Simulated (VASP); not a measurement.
# CsCaF3: lattice, stiffness and zone-centre modes, part 2 of 2

What lattice, stiffness and vibrations does CsCaF3 have at one level of theory? The starting structure is a computed structure from the Materials Project. All runs use LDA.

VASP 6.6.1.

So far. Step 3 (Elastic constants): The elastic tensor has C11 = 135.2, C12 = 31.4, C44 = 25.5 GPa; its Hill averages are a bulk modulus of 66.0 and a shear modulus of 34.1 GPa. Step 4 (Modes of the relaxed cell): The zone-centre modes at 17.222 Å³ an atom are T1u (3) 411.3, T1u (2) 171.3, T2u 117.8, T1u (1) 94.3 cm⁻¹.

### Step 5. Modes at 0.97 of that volume

Level of this step: LDA; plane waves and PAW (Cs_sv, Ca_sv, F) (VASP).

Shape and positions were first relaxed at this volume, in a run that isn't shown.

Contents of INCAR:

```
SYSTEM = CsCaF3
PREC = Accurate
ENCUT = 560
EDIFF = 1E-08
NELM = 100
ISMEAR = 0
SIGMA = 0.03
LREAL = .FALSE.
ALGO = Normal
GGA = CA
NBANDS = 26
LORBIT = 11
LWAVE = .FALSE.
LCHARG = .FALSE.
KPAR = 8
IBRION = 8
LEPSILON = .TRUE.
LPEAD = .TRUE.
ISIF = 2
```

Contents of POSCAR:

```
CsCaF3
1.0
    4.3712406466      0.0000000000      0.0000000000
    0.0000000000      4.3712406466      0.0000000000
    0.0000000000      0.0000000000      4.3712406466
Cs Ca F
1 1 3
Direct
    0.0000000000      0.0000000000      0.0000000000
    0.5000000000      0.5000000000      0.5000000000
    0.5000000000      0.5000000000      0.0000000000
    0.5000000000      0.0000000000      0.5000000000
    0.0000000000      0.5000000000      0.5000000000
```

Contents of KPOINTS:

```
Automatic mesh
0
Gamma
8 8 8
0 0 0
```

The projector-augmented-wave data sets are Cs_sv, Ca_sv and F (LDA family, release 64).

Run with:

```bash
$ mpirun -np 8 vasp_std
```

The log of the run:

```text
[... set-up lines as in an earlier step ...]
 entering main loop
       N       E                     dE             d eps       ncg     rms          rms(c)
DAV:   1     0.368078055788E+03    0.36808E+03   -0.22965E+04  1820   0.160E+03
DAV:   2    -0.624820580710E+01   -0.37433E+03   -0.36602E+03  2260   0.388E+02
DAV:   3    -0.294180200482E+02   -0.23170E+02   -0.23119E+02  2118   0.103E+02
DAV:   4    -0.307964727708E+02   -0.13785E+01   -0.13772E+01  3484   0.147E+01
[...]
DAV:  13    -0.279639119753E+02    0.66918E-06   -0.93035E-06  2498   0.221E-02    0.241E-03
DAV:  14    -0.279639120143E+02   -0.39007E-07   -0.50632E-07  2338   0.534E-03    0.770E-04
DAV:  15    -0.279639120235E+02   -0.92436E-08   -0.23627E-08  2180   0.978E-04
   1 F= -.27963912E+02 E0= -.27963912E+02  d E =-.393757E-17
 Linear response reoptimize wavefunctions to high precision
DAV:   1    -0.279639120205E+02    0.29922E-08   -0.12704E-08  2102   0.765E-04
DAV:   2    -0.279639120206E+02   -0.51386E-10   -0.64206E-10  1056   0.183E-04
 Linear response to external field (no local field effect), progress :
[...]
RMM:  15    -0.529985489516E+00    0.11306E-08    0.98023E-08 13714   0.277E-04    0.709E-07
 first order change of Fermi-energy   0.52042E-04
 force on displaced ion       3 direction 1 :  -1.084   0.000   0.000
 Born effective charge ion    3 direction 1 :  -1.106   0.000   0.000
 Linear response progress:
  Degree of freedom:   4/  4
       N       E                     dE             d eps       ncg     rms          rms(c)
RMM:   1    -0.543454267137E+00   -0.54345E+00    0.49259E-01  7185   0.342E+00
RMM:   2    -0.529280118031E+00    0.14174E-01   -0.18968E-02  6416   0.633E-01    0.949E-02
RMM:   3    -0.530671099114E+00   -0.13910E-02   -0.22065E-03  6903   0.167E-01    0.532E-02
RMM:   4    -0.532275777355E+00   -0.16047E-02   -0.59479E-04  6839   0.109E-01    0.127E-02
[...]
RMM:  13    -0.532441645064E+00   -0.78133E-07   -0.30978E-07  8929   0.406E-04    0.459E-06
RMM:  14    -0.532441633571E+00    0.11493E-07    0.19640E-07  8851   0.380E-04    0.117E-06
RMM:  15    -0.532441625126E+00    0.84450E-08    0.44048E-09  8302   0.370E-04    0.646E-07
 first order change of Fermi-energy  -0.14586E-02
 force on displaced ion       3 direction 3 :  -0.000   0.000  -9.973
 Born effective charge ion    3 direction 3 :   0.000   0.000  -1.618
 Born effective charges drift removed
 Linear response finished
```

Run time: 3.2 min. Hardware: 8 MPI ranks of Intel Xeon 6975P-C (Granite Rapids), shared host; peak memory 7.1 GiB; 26 min of CPU time.

From OUTCAR (step 5):

```text
  Total        1.1105457      1.1105457      1.1105457      0.0000000     -0.0000000     -0.0000000
  in kB       21.3026130     21.3026130     21.3026130      0.0000000     -0.0000000     -0.0000000
  external PRESSURE =      21.3026130 kB  Pullay stress =       0.0000000 kB

 POSITION                                       TOTAL-FORCE (eV/Angst)
 -----------------------------------------------------------------------------------
      0.00000      0.00000      0.00000         0.000000      0.000000      0.000000
      2.18562      2.18562      2.18562         0.000000      0.000000      0.000000
      2.18562      2.18562      0.00000         0.000000      0.000000      0.000000
      2.18562      0.00000      2.18562         0.000000      0.000000      0.000000
      0.00000      2.18562      2.18562         0.000000      0.000000      0.000000
 -----------------------------------------------------------------------------------
    total drift:                                0.000000      0.000000      0.000000

 MACROSCOPIC STATIC DIELECTRIC TENSOR (including local field effects in DFT)
 ------------------------------------------------------
           2.506006    -0.000000     0.000000
           0.000000     2.506006    -0.000000
           0.000000    -0.000000     2.506006
 ------------------------------------------------------

 MACROSCOPIC STATIC DIELECTRIC TENSOR IONIC CONTRIBUTION
 ------------------------------------------------------
           6.489709     0.000000     0.000000
           0.000000     6.489709    -0.000000
           0.000000    -0.000000     6.489709
 ------------------------------------------------------

[... 1 part as in an earlier step ...]

[... 1 further part left out ...]
```

The zone-centre modes at 16.705 Å³ an atom are T1u (3) 442.4, T1u (2) 163.4, T2u 115.3, T1u (1) 103.3 cm⁻¹.

### Step 6. Modes at 1.03 of that volume

Shape and positions were first relaxed at this volume, in a run that isn't shown.

INCAR is that of step 5.

POSCAR: that of step 5 with these lines changed.

```diff
@@ -2,5 +2,5 @@
 1.0
-    4.3712406466      0.0000000000      0.0000000000
-    0.0000000000      4.3712406466      0.0000000000
-    0.0000000000      0.0000000000      4.3712406466
+    4.4595723370      0.0000000000      0.0000000000
+    0.0000000000      4.4595723370      0.0000000000
+    0.0000000000      0.0000000000      4.4595723370
 Cs Ca F
```

KPOINTS is that of step 5.

Run with:

```bash
$ mpirun -np 8 vasp_std
```

The log of the run:

```text
[... set-up lines as in an earlier step ...]
 entering main loop
       N       E                     dE             d eps       ncg     rms          rms(c)
DAV:   1     0.370185247270E+03    0.37019E+03   -0.22701E+04  1820   0.158E+03
DAV:   2    -0.530966126741E+01   -0.37549E+03   -0.36618E+03  2276   0.384E+02
DAV:   3    -0.293776268521E+02   -0.24068E+02   -0.24013E+02  2126   0.103E+02
DAV:   4    -0.307681245042E+02   -0.13905E+01   -0.13889E+01  3488   0.148E+01
[...]
DAV:  13    -0.279728732168E+02    0.60718E-08   -0.61169E-06  2488   0.190E-02    0.282E-03
DAV:  14    -0.279728732292E+02   -0.12322E-07   -0.29161E-07  2614   0.418E-03    0.104E-03
DAV:  15    -0.279728732339E+02   -0.47535E-08   -0.93869E-08  2306   0.203E-03
   1 F= -.27972873E+02 E0= -.27972873E+02  d E =-.817255E-35
 Linear response reoptimize wavefunctions to high precision
DAV:   1    -0.279728732320E+02    0.19359E-08   -0.14736E-08  1816   0.855E-04
DAV:   2    -0.279728732320E+02   -0.69122E-10   -0.70514E-10  1044   0.197E-04
 Linear response to external field (no local field effect), progress :
[...]
RMM:  13    -0.530090779481E+00    0.49064E-08    0.75238E-08 15170   0.138E-04    0.164E-06
 first order change of Fermi-energy   0.72908E-04
 force on displaced ion       3 direction 1 :  -1.168   0.000   0.000
 Born effective charge ion    3 direction 1 :  -1.087   0.000   0.000
 Linear response progress:
  Degree of freedom:   4/  4
       N       E                     dE             d eps       ncg     rms          rms(c)
RMM:   1    -0.542268125349E+00   -0.54227E+00    0.50696E-01  7107   0.338E+00
RMM:   2    -0.529205360369E+00    0.13063E-01   -0.19171E-02  6391   0.619E-01    0.916E-02
RMM:   3    -0.530534622310E+00   -0.13293E-02   -0.21624E-03  6881   0.161E-01    0.519E-02
RMM:   4    -0.532074175859E+00   -0.15396E-02   -0.58277E-04  6817   0.107E-01    0.126E-02
[...]
RMM:  13    -0.532220602522E+00   -0.14641E-06   -0.31457E-07  8782   0.173E-04    0.142E-05
RMM:  14    -0.532220540617E+00    0.61905E-07   -0.31908E-08  8829   0.148E-04    0.373E-06
RMM:  15    -0.532220543872E+00   -0.32552E-08   -0.48372E-09  8538   0.133E-04    0.163E-06
 first order change of Fermi-energy  -0.14259E-02
 force on displaced ion       3 direction 3 :  -0.000   0.000  -7.603
 Born effective charge ion    3 direction 3 :   0.000   0.000  -1.602
 Born effective charges drift removed
 Linear response finished
```

Elapsed: 3.2 min, on 8 MPI ranks; peak memory 7.5 GiB.

From OUTCAR (step 6):

```text
  Total       -0.9865021     -0.9865021     -0.9865021     -0.0000000     -0.0000000      0.0000000
  in kB      -17.8208714    -17.8208714    -17.8208714     -0.0000000     -0.0000000      0.0000000
  external PRESSURE =     -17.8208714 kB  Pullay stress =       0.0000000 kB

 POSITION                                       TOTAL-FORCE (eV/Angst)
 -----------------------------------------------------------------------------------
      0.00000      0.00000      0.00000         0.000000      0.000000      0.000000
      2.22979      2.22979      2.22979         0.000000      0.000000      0.000000
      2.22979      2.22979      0.00000         0.000000      0.000000      0.000000
      2.22979      0.00000      2.22979         0.000000      0.000000      0.000000
      0.00000      2.22979      2.22979         0.000000      0.000000      0.000000
 -----------------------------------------------------------------------------------
    total drift:                                0.000000      0.000000      0.000000

 MACROSCOPIC STATIC DIELECTRIC TENSOR (including local field effects in DFT)
 ------------------------------------------------------
           2.438772     0.000000    -0.000000
           0.000000     2.438772     0.000000
          -0.000000    -0.000000     2.438772
 ------------------------------------------------------

 MACROSCOPIC STATIC DIELECTRIC TENSOR IONIC CONTRIBUTION
 ------------------------------------------------------
           7.328197     0.000000    -0.000000
           0.000000     7.328197     0.000000
          -0.000000     0.000000     7.328197
 ------------------------------------------------------

[... 1 part as in an earlier step ...]

[... 1 further part left out ...]
```

The zone-centre modes at 17.738 Å³ an atom are T1u (3) 381.8, T1u (2) 178.6, T2u 121.0, T1u (1) 86.4 cm⁻¹.

### Step 7. All runs side by side

```
                         run  volume (Å³/atom)  T1u (3)  T1u (2)    T2u  T1u (1)  core minutes
                  relaxation            17.222        -        -      -        -         0.693
           elastic constants            17.222        -        -      -        -          37.6
   modes of the relaxed cell            17.222    411.3    171.3  117.8     94.3          24.7
modes at 0.97 of that volume            16.705    442.4    163.4  115.3    103.3          25.7
modes at 1.03 of that volume            17.738    381.8    178.6  121.0     86.4          25.3
```

Modes are in cm⁻¹, degenerate ones as one, matched by symmetry and order. A number in brackets counts the listed modes of one symmetry from the lowest. The symmetry labels come from an automatic analysis and can be wrong where levels nearly coincide. Core minutes are wall time times ranks of the run shown, on a shared host.

### Step 8. Outcome

```json
{"relaxed volume": "17.22 Å³/atom", "bulk modulus from two volumes": "64.9 GPa", "Hill shear modulus": "34.1 GPa", "mode T1u (3)": "411.3 cm⁻¹", "mode T1u (2)": "171.3 cm⁻¹", "mode T2u": "117.8 cm⁻¹", "mode T1u (1)": "94.3 cm⁻¹", "Grüneisen parameter of T1u (3)": "2.46", "Grüneisen parameter of T1u (2)": "-1.49", "Grüneisen parameter of T2u": "-0.80", "Grüneisen parameter of T1u (1)": "2.98"}
```

At the LDA level CsCaF3 relaxes to 17.22 Å³ an atom. The bulk modulus is 64.9 GPa from the pressures at two volumes and 66.0 GPa as the Hill average of the elastic tensor, so the two routes agree. The mode Grüneisen parameters, from the cells at 0.97 and 1.03 of the volume, run from -1.49 (T1u (2)) to 2.98 (T1u (1)). The dielectric constants and Born charges in the logs aren't compared here; at a small gap they can be far off, and in a run without a gap they mean nothing. The frequencies are harmonic, and the splitting of polar modes by their long-range field is left out. All values are for a static lattice. Further runs on this material are not shown.

[Lines on the potential files, build, host, timing and source positions are cut from VASP's logs without a mark.]

[Logs are printed without paths, hosts, clocks, repeated set-up lines and the standing remarks that a program may print on its own settings, such as how far it seeks lower states.]

[Hosts, paths, dates, database ids (printed as entryN), source tags and the programs' standing remarks are cut or masked in the printed files.]
